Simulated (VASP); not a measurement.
# TiFe (Pm-3m) in VASP: a series of runs

TiFe is run at these levels: PBEsol; tasks: single point.

Everything below comes from runs of VASP 6.6.1. Logs are shortened: lines on timing, memory, paths and dates and some standing lists are left out, and cuts for length are marked.

## 1. The cell of the first run

Symmetry: Pm-3m, No. 221, cubic system. Conventional cell: a = 2.976 Å, b = 2.976 Å, c = 2.976 Å, α = 90.00°, β = 90.00°, γ = 90.00°. Within 3.4 Å of Ti (site symmetry m-3m) lie 8 Fe at 2.58 Å and 6 Ti at 2.98 Å. Within 3.4 Å of Fe (site symmetry m-3m) lie 8 Ti at 2.58 Å and 6 Fe at 2.98 Å.

## 2. Single point, PBEsol, collinear spin, antiferromagnetic start

INCAR

```
  PREC = Accurate
  ENCUT = 600
  EDIFF = 1E-6
  ISMEAR = 1
  SIGMA = 0.1
  LREAL = False
  LASPH = True
  NELM = 200
  ALGO = Normal
  ISIF = 2
  LWAVE = False
  LCHARG = True
  ISPIN = 2
  MAGMOM = 0 0 2.8 -2.8
  LORBIT = 11
  LMAXMIX = 4
  GGA = PS
  LELF = True
  LVHAR = True
  NBANDS = 32
  GGA_COMPAT = False
```

KPOINTS

```
regular mesh
0
Gamma
  5 5 3
```

POSCAR

```
TiFe
1.0
    2.9760000000      0.0000000000      0.0000000000
    0.0000000000      2.9760000000      0.0000000000
    0.0000000000      0.0000000000      5.9520000000
Ti Fe
2 2
Direct
    0.5000000000      0.5000000000      0.2500000000
    0.5000000000      0.5000000000      0.7500000000
    0.0000000000      0.0000000000      0.0000000000
    0.0000000000      0.0000000000      0.5000000000
```

Potentials or basis: VASP PAW PBE potentials, release 64 (Ti_sv, Fe).

Launch:

```
$ cat potpaw_PBE.64/Ti_sv/POTCAR potpaw_PBE.64/Fe/POTCAR > POTCAR
$ mpirun -np 1 vasp_std > vasp.out
```

OUTCAR:

```text
PREC = Accurate
   ENCUT = 600
   EDIFF = 1E-6
   ISMEAR = 1
   LREAL = False
   LASPH = True
   NELM = 200
   ISIF = 2
   ISPIN = 2
   LORBIT = 11
   GGA = PS

 ion  position               nearest neighbor table
   1  0.500  0.500  0.250-   3 2.58   4 2.58   3 2.58   4 2.58   3 2.58   4 2.58   3 2.58   4 2.58

   2  0.500  0.500  0.750-   3 2.58   4 2.58   3 2.58   4 2.58   3 2.58   4 2.58   3 2.58   4 2.58

   3  0.000  0.000  0.000-   1 2.58   2 2.58   1 2.58   2 2.58   1 2.58   2 2.58   1 2.58   2 2.58
                             4 2.98   4 2.98
   4  0.000  0.000  0.500-   1 2.58   2 2.58   1 2.58   2 2.58   1 2.58   2 2.58   1 2.58   2 2.58
                             3 2.98   3 2.98

  LATTYP: Found a simple tetragonal cell.
 ALAT       =     2.9760000000
 C/A-ratio  =     2.0000000000

  Lattice vectors:

 A1 = (   2.9760000000,   0.0000000000,   0.0000000000)
 A2 = (   0.0000000000,   2.9760000000,   0.0000000000)
 A3 = (   0.0000000000,   0.0000000000,   5.9520000000)

Analysis of symmetry for initial positions (statically):
=====================================================================
 Subroutine PRICEL returns following result:

  LATTYP: Found a simple cubic cell.
 ALAT       =     2.9760000000
[... 12 lines left out ...]
 Subroutine GETGRP returns: Found 16 space group operations
 (whereof 16 operations were pure point group operations)
 out of a pool of 16 trial point group operations.

The static configuration has the point symmetry D_4h.

Analysis of symmetry for dynamics (positions and initial velocities):
=====================================================================
 Subroutine PRICEL returns following result:

  LATTYP: Found a simple cubic cell.
 ALAT       =     2.9760000000
[... 12 lines left out ...]
 Subroutine GETGRP returns: Found 16 space group operations
 (whereof 16 operations were pure point group operations)
 out of a pool of 16 trial point group operations.

The dynamic configuration has the point symmetry D_4h.

Analysis of structural, dynamic, and magnetic symmetry:
=====================================================================
 Subroutine PRICEL returns following result:

  LATTYP: Found a simple cubic cell.
 ALAT       =     2.9760000000
[... 12 lines left out ...]
 Subroutine GETGRP returns: Found 16 space group operations
 (whereof 16 operations were pure point group operations)
 out of a pool of 16 trial point group operations.

The overall configuration has the point symmetry D_4h.

 Subroutine INISYM returns: Found 16 space group operations
 (whereof 16 operations are pure point group operations),
 and found     2 'primitive' translations

----------------------------------------------------------------------------------------

                                     Primitive cell

  volume of cell :      26.3572

  direct lattice vectors                    reciprocal lattice vectors
     2.976000000  0.000000000  0.000000000     0.336021505  0.000000000  0.000000000
     0.000000000  2.976000000  0.000000000     0.000000000  0.336021505  0.000000000
     0.000000000  0.000000000  2.976000000     0.000000000  0.000000000  0.336021505

  length of vectors
     2.976000000  2.976000000  2.976000000     0.336021505  0.336021505  0.336021505

  position of ions in fractional coordinates (direct lattice)
     0.500000000  0.500000000  0.500000000
     0.000000000  0.000000000  0.000000000

  ion indices of the primitive-cell ions
   primitive index   ion index
                 1           1
                 2           3

----------------------------------------------------------------------------------------

 KPOINTS: regular mesh

Automatic generation of k-mesh.
 Grid dimensions read from file:
 generate k-points for:    5    5    3

 Generating k-lattice:

  Cartesian coordinates                     Fractional coordinates (reciprocal lattice)
     0.067204301  0.000000000  0.000000000     0.200000000  0.000000000  0.000000000
     0.000000000  0.067204301  0.000000000     0.000000000  0.200000000  0.000000000
     0.000000000  0.000000000  0.056003584     0.000000000  0.000000000  0.333333333

  Length of vectors
     0.067204301  0.067204301  0.056003584

  Shift w.r.t. Gamma in fractional coordinates (k-lattice)
     0.000000000  0.000000000  0.000000000

 Subroutine IBZKPT returns following result:
 ===========================================

 Found     12 irreducible k-points:

 Following reciprocal coordinates:
            Coordinates               Weight
  0.000000  0.000000  0.000000      1.000000
  0.200000  0.000000  0.000000      4.000000
  0.400000  0.000000  0.000000      4.000000
  0.200000  0.200000  0.000000      4.000000
  0.400000  0.200000  0.000000      8.000000
  0.400000  0.400000  0.000000      4.000000
  0.000000  0.000000  0.333333      2.000000
  0.200000  0.000000  0.333333      8.000000
  0.400000  0.000000  0.333333      8.000000
  0.200000  0.200000  0.333333      8.000000
  0.400000  0.200000  0.333333     16.000000
  0.400000  0.400000  0.333333      8.000000
   k-points           NKPTS =     12   k-points in BZ     NKDIM =     12   number of bands    NBANDS=     32
   number of dos      NEDOS =    301   number of ions     NIONS =      4
   total plane-waves  NPLWV =  27648
   dimension x,y,z NGX =    24 NGY =   24 NGZ =   48
   dimension x,y,z NGXF=    48 NGYF=   48 NGZF=   96
   ions per type =               2   2
   NGX,Y,Z   is equivalent  to a cutoff of  13.41, 13.41, 13.41 a.u.
   NGXF,Y,Z  is equivalent  to a cutoff of  26.81, 26.81, 26.81 a.u.
 SYSTEM =  unknown system
   PREC   = accura    normal or accurate (medium, high low for compatibility)
   ISTART =      0    job   : 0-new  1-cont  2-samecut
   ICHARG =      2    charge: 1-file 2-atom 10-const
   ISPIN  =      2    spin polarized calculation?
   LNONCOLLINEAR =      F non collinear calculations
   LSORBIT =      F    spin-orbit coupling
   LASPH  =      T    aspherical Exc in radial PAW
   ENCUT  =  600.0 eV  44.10 Ry    6.64 a.u.   5.94  5.94 11.89*2*pi/ulx,y,z
   NELM   =    200;   NELMIN=  2; NELMDL= -5     # of ELM steps
   EDIFF  = 0.1E-05   stopping-criterion for ELM
   LREAL  =      F    real-space projection
   EDIFFG = 0.1E-04   stopping-criterion for IOM
   NSW    =      0    number of steps for IOM
   IBRION =     -1    ionic relax: 0-MD 1-quasi-New 2-CG
   NFREE  =      0    steps in history (QN), initial steepest desc. (CG)
   ISIF   =      2    stress and relaxation
   ISYM   =      2    0-nonsym 1-usesym 2-fastsym
   POTIM  = 0.5000    time-step for ionic-motion
   TEBEG  =    0.0;   TEEND  =   0.0 temperature during run
   PSTRESS=    0.0 pullay stress
   NELECT =      40.0000    total number of electrons
   NUPDOWN=      -1.0000    fix difference up-down
   EMIN   =  10.00;   EMAX   =-10.00  energy-range for DOS
   EFERMI =   0.00;   METHOD = LEGACY
   ISMEAR =     1;   SIGMA  =   0.10  broadening in eV -4-tet -1-fermi 0-gaus
   EFERMI_NEDOS =   21; number of points for ismear=-14 and -15
   IALGO  =     38    algorithm
   IMIX   =      4    mixing-type and parameters
     AMIX     =   0.40;   BMIX     =  1.00
     AMIX_MAG =   1.60;   BMIX_MAG =  1.00
  volume/ion in A,a.u.               =      13.18        88.93
  Fermi-wavevector in a.u.,A,eV,Ry     =   1.493202  2.821743 30.336261  2.229652
  Thomas-Fermi vector in A             =   2.605633
   LORBIT       =     11    0 simple, 1 ext, 2 COOP (PROOUT), +10 PAW based schemes
   GGA     = PS    functional components
   LHFCALC =     F    Hartree Fock is set to
   AEXX    =    0.0000 exact exchange contribution
   IVDW    =     0    specifies the selected vdW correction
   LEPSILON=     F    determine dielectric tensor
   LRPA    =     F    only Hartree local field effects (RPA)
 spin polarized calculation
 Methfessel and Paxton  Order N= 1 SIGMA  =   0.10
  energy-cutoff  :      600.00
  volume of cell :       52.71
 maximum number of plane-waves:      1779
 NGX is ok and might be reduce to    24
   NGX = 11   NGY = 11   NGZ = 23

 number of electron      39.9999998 magnetization      -0.0000000

 number of electron      39.9999998 magnetization       0.0000000

 Free energy of the ion-electron system (eV)
  ---------------------------------------------------
  ext. energy  EPLUGINS =         0.00000000
  ---------------------------------------------------
  free energy    TOTEN  =       -36.37576876 eV

  energy without entropy =      -36.37521155  energy(sigma->0) =      -36.37558302

 E-fermi :   7.7868     XC(G=0): -12.7893

 val. band max:        7.7540160103   @ k =   0.4000   0.0000   0.0000
 cond. band min:       8.1350222289   @ k =   0.0000   0.0000   0.3333
 fundamental gap:      0.3810062186
 Fermi energy:         7.7868279008

 spin component 1

 k-point     1 :       0.0000    0.0000    0.0000
  band No.  band energies     occupation
      1     -48.6545      1.00000
      2     -48.6202      1.00000
      3     -25.1616      1.00000
      4     -24.8447      1.00000
      5     -24.8432      1.00000
      6     -24.8432      1.00000
[... 409 lines left out ...]
     31      13.4524      0.00000
     32      15.5061      0.00000
 Fermi energy:         7.7868279008

 spin component 2

 k-point     1 :       0.0000    0.0000    0.0000
  band No.  band energies     occupation
      1     -48.6545      1.00000
      2     -48.6202      1.00000
      3     -25.1616      1.00000
      4     -24.8447      1.00000
      5     -24.8432      1.00000
      6     -24.8432      1.00000
[... 409 lines left out ...]
     31      13.4524      0.00000
     32      15.5061      0.00000

------------------------ aborting loop because EDIFF is reached ----------------------------------------

  FORCE on cell =-STRESS in cart. coord.  units (eV):
  Direction    XX          YY          ZZ          XY          YZ          ZX
  --------------------------------------------------------------------------------------
  -------------------------------------------------------------------------------------
  Total       -3.6235536     -3.6235536     -4.4181764      0.0000000     -0.0000000     -0.0000000
  in kB     -110.1327527   -110.1327527   -134.2841809      0.0000000     -0.0000000     -0.0000000
  external PRESSURE =    -118.1832287 kB  Pullay stress =       0.0000000 kB

 VOLUME and BASIS-vectors are now :
 -----------------------------------------------------------------------------
  energy-cutoff  :      600.00
  volume of cell :       52.71
      direct lattice vectors                 reciprocal lattice vectors
     2.976000000  0.000000000  0.000000000     0.336021505  0.000000000  0.000000000
     0.000000000  2.976000000  0.000000000     0.000000000  0.336021505  0.000000000
     0.000000000  0.000000000  5.952000000     0.000000000  0.000000000  0.168010753

 POSITION                                       TOTAL-FORCE (eV/Angst)
 -----------------------------------------------------------------------------------
      1.48800      1.48800      1.48800         0.000000      0.000000     -0.000000
      1.48800      1.48800      4.46400        -0.000000      0.000000     -0.000000
      0.00000      0.00000      0.00000         0.000000      0.000000     -0.000000
      0.00000      0.00000      2.97600         0.000000      0.000000      0.000000
 -----------------------------------------------------------------------------------
    total drift:                                0.000000     -0.000000     -0.000000

  FREE ENERGIE OF THE ION-ELECTRON SYSTEM (eV)
  ---------------------------------------------------
  free  energy   TOTEN  =       -36.3757687623 eV

  energy  without entropy=      -36.3752115473  energy(sigma->0) =      -36.37558302

 total charge

# of ion       s       p       d       tot
------------------------------------------
    1        2.259   6.196   1.874  10.328
    2        2.259   6.196   1.874  10.328
    3        0.506   0.471   6.361   7.339
    4        0.506   0.471   6.361   7.339
--------------------------------------------------
tot          5.530  13.334  16.470  35.335

 magnetization (x)

# of ion       s       p       d       tot
------------------------------------------
    1        0.000   0.000   0.000   0.000
    2        0.000   0.000   0.000   0.000
    3        0.000   0.000  -0.000  -0.000
    4       -0.000  -0.000   0.000   0.000
--------------------------------------------------
tot          0.000   0.000   0.000   0.000
```

It took 55 s on 1 thread of Intel Xeon (Emerald Rapids), shared host; peak memory 0.2 GiB.

What came out:

* Free energy: -36.3758 eV
* Pressure: -11.8 GPa
* Band gap on the k mesh: zero (filled and empty bands overlap)
* Net moment: 0.00 μB per cell
* Valence electrons inside the program's atomic spheres: Ti 10.33; Fe 7.34

Caveat: the k points lie up to 0.42 Å⁻¹ apart; the moments typed at the start vanished in this run; the PAW data sets were made with another functional, which shifts forces and pressure a little.

## 3. Single point, PBEsol, collinear spin, ferromagnetic start

INCAR

```
SYSTEM = TiFe
PREC = Accurate
ENCUT = 600
EDIFF = 1E-6
ISMEAR = 1
SIGMA = 0.1
LREAL = .False.
LASPH = .True.
NELM = 200
ALGO = Normal
ISIF = 2
LWAVE = .False.
LCHARG = .False.
ISPIN = 2
MAGMOM = 0 0 2.8 2.8
LORBIT = 11
LMAXMIX = 4
GGA = PS
NBANDS = 32
GGA_COMPAT = .False.
```

KPOINTS

```
regular mesh
0
Gamma
  5 5 3
  0 0 0
```

POSCAR is that of step 2.

Potentials or basis: VASP PAW PBE potentials, release 64 (Ti_sv, Fe).

Launch:

```
$ cat potpaw_PBE.64/Ti_sv/POTCAR potpaw_PBE.64/Fe/POTCAR > POTCAR
$ mpirun -np 1 vasp_std > vasp.out
```

OUTCAR:

```text
SYSTEM = TiFe
   PREC = Accurate
   ENCUT = 600
   EDIFF = 1E-6
   ISMEAR = 1
   LREAL = .False.
   LASPH = .True.
   NELM = 200
   ISIF = 2
   ISPIN = 2
   LORBIT = 11
   GGA = PS

 ion  position               nearest neighbor table
   1  0.500  0.500  0.250-   3 2.58   4 2.58   3 2.58   4 2.58   3 2.58   4 2.58   3 2.58   4 2.58

   2  0.500  0.500  0.750-   3 2.58   4 2.58   3 2.58   4 2.58   3 2.58   4 2.58   3 2.58   4 2.58

   3  0.000  0.000  0.000-   1 2.58   2 2.58   1 2.58   2 2.58   1 2.58   2 2.58   1 2.58   2 2.58
                             4 2.98   4 2.98
   4  0.000  0.000  0.500-   1 2.58   2 2.58   1 2.58   2 2.58   1 2.58   2 2.58   1 2.58   2 2.58
                             3 2.98   3 2.98

  LATTYP: Found a simple tetragonal cell.
 ALAT       =     2.9760000000
 C/A-ratio  =     2.0000000000

  Lattice vectors:

 A1 = (   2.9760000000,   0.0000000000,   0.0000000000)
 A2 = (   0.0000000000,   2.9760000000,   0.0000000000)
 A3 = (   0.0000000000,   0.0000000000,   5.9520000000)

Analysis of symmetry for initial positions (statically):
[... 1063 lines left out ...]
  --------------------------------------------------------------------------------------
  -------------------------------------------------------------------------------------
  Total       -3.7068235     -3.7068235     -4.4954599      0.0000000      0.0000000      0.0000000
  in kB     -112.6636239   -112.6636239   -136.6331048      0.0000000      0.0000000      0.0000000
  external PRESSURE =    -120.6534509 kB  Pullay stress =       0.0000000 kB

 VOLUME and BASIS-vectors are now :
 -----------------------------------------------------------------------------
  energy-cutoff  :      600.00
  volume of cell :       52.71
      direct lattice vectors                 reciprocal lattice vectors
     2.976000000  0.000000000  0.000000000     0.336021505  0.000000000  0.000000000
     0.000000000  2.976000000  0.000000000     0.000000000  0.336021505  0.000000000
     0.000000000  0.000000000  5.952000000     0.000000000  0.000000000  0.168010753

 POSITION                                       TOTAL-FORCE (eV/Angst)
 -----------------------------------------------------------------------------------
      1.48800      1.48800      1.48800        -0.000000      0.000000      0.000000
      1.48800      1.48800      4.46400         0.000000      0.000000     -0.000000
      0.00000      0.00000      0.00000        -0.000000      0.000000     -0.000000
      0.00000      0.00000      2.97600        -0.000000      0.000000     -0.000000
 -----------------------------------------------------------------------------------
    total drift:                                0.000000     -0.000000     -0.000000

  FREE ENERGIE OF THE ION-ELECTRON SYSTEM (eV)
  ---------------------------------------------------
  free  energy   TOTEN  =       -36.3757689818 eV

  energy  without entropy=      -36.3752121548  energy(sigma->0) =      -36.37558337

 total charge

# of ion       s       p       d       tot
------------------------------------------
    1        2.259   6.196   1.874  10.329
    2        2.259   6.196   1.874  10.329
    3        0.506   0.471   6.361   7.338
    4        0.506   0.471   6.361   7.338
--------------------------------------------------
tot          5.530  13.334  16.470  35.334

 magnetization (x)

# of ion       s       p       d       tot
------------------------------------------
    1        0.000   0.000   0.001   0.001
    2        0.000   0.000   0.001   0.001
    3       -0.000   0.000  -0.001  -0.001
    4       -0.000   0.000  -0.001  -0.001
--------------------------------------------------
tot          0.000   0.000  -0.000  -0.000
```

OSZICAR:

```text
N       E                     dE             d eps       ncg     rms          rms(c)
DAV:   1     0.445636540655E+03    0.44564E+03   -0.20335E+04  1544   0.176E+03
DAV:   2     0.948119568104E+01   -0.43616E+03   -0.42029E+03  1552   0.459E+02
DAV:   3    -0.369382620230E+02   -0.46419E+02   -0.44690E+02  2560   0.144E+02
DAV:   4    -0.403197291147E+02   -0.33815E+01   -0.33415E+01  2192   0.344E+01
DAV:   5    -0.404709018650E+02   -0.15117E+00   -0.15117E+00  2096   0.570E+00    0.252E+01
DAV:   6    -0.425642346950E+02   -0.20933E+01   -0.45616E+01  1816   0.702E+01    0.266E+01
DAV:   7    -0.398610745452E+02    0.27032E+01   -0.55169E+01  2080   0.617E+01    0.252E+01
DAV:   8    -0.365476782064E+02    0.33134E+01   -0.10642E+01  2176   0.332E+01    0.559E+00
DAV:   9    -0.364170900866E+02    0.13059E+00   -0.34239E-01  1904   0.495E+00    0.349E+00
DAV:  10    -0.363685359101E+02    0.48554E-01   -0.32074E-01  1888   0.445E+00    0.214E+00
DAV:  11    -0.363875218609E+02   -0.18986E-01   -0.75685E-02  2264   0.192E+00    0.114E+00
DAV:  12    -0.363790736279E+02    0.84482E-02   -0.13958E-02  1904   0.109E+00    0.543E-01
DAV:  13    -0.363759622758E+02    0.31114E-02   -0.71277E-03  1968   0.667E-01    0.173E-01
DAV:  14    -0.363757702004E+02    0.19208E-03   -0.84196E-04  2152   0.178E-01    0.583E-02
DAV:  15    -0.363757685667E+02    0.16337E-05   -0.36810E-05  1912   0.546E-02    0.316E-02
DAV:  16    -0.363757689818E+02   -0.41510E-06   -0.56902E-06  2040   0.193E-02
   1 F= -.36375769E+02 E0= -.36375583E+02  d E =-.556827E-03  mag=     0.0001
```

Run time: 69 s. Hardware: 1 thread of Intel Xeon 8481C, shared host; peak memory 0.2 GiB.

What came out:

```yaml
Free_energy: -36.3758 eV
Pressure: -12.1 GPa
Band_gap_on_the_k_mesh: zero (filled and empty bands overlap)
Net_moment: 0.00 μB per cell
Valence_electrons_inside_the_program's_atomic_spheres: Ti 10.33; Fe 7.34
```

Stress tensor (GPa, compression positive):
```
-11.27   0.00   0.00
  0.00 -11.27   0.00
  0.00   0.00 -13.66
```

Caveat: the k points lie up to 0.42 Å⁻¹ apart; the moments typed at the start vanished in this run; the PAW data sets were made with another functional, which shifts forces and pressure a little.

The gap in the log of VASP goes by the Fermi energy; the results here count the filled bands.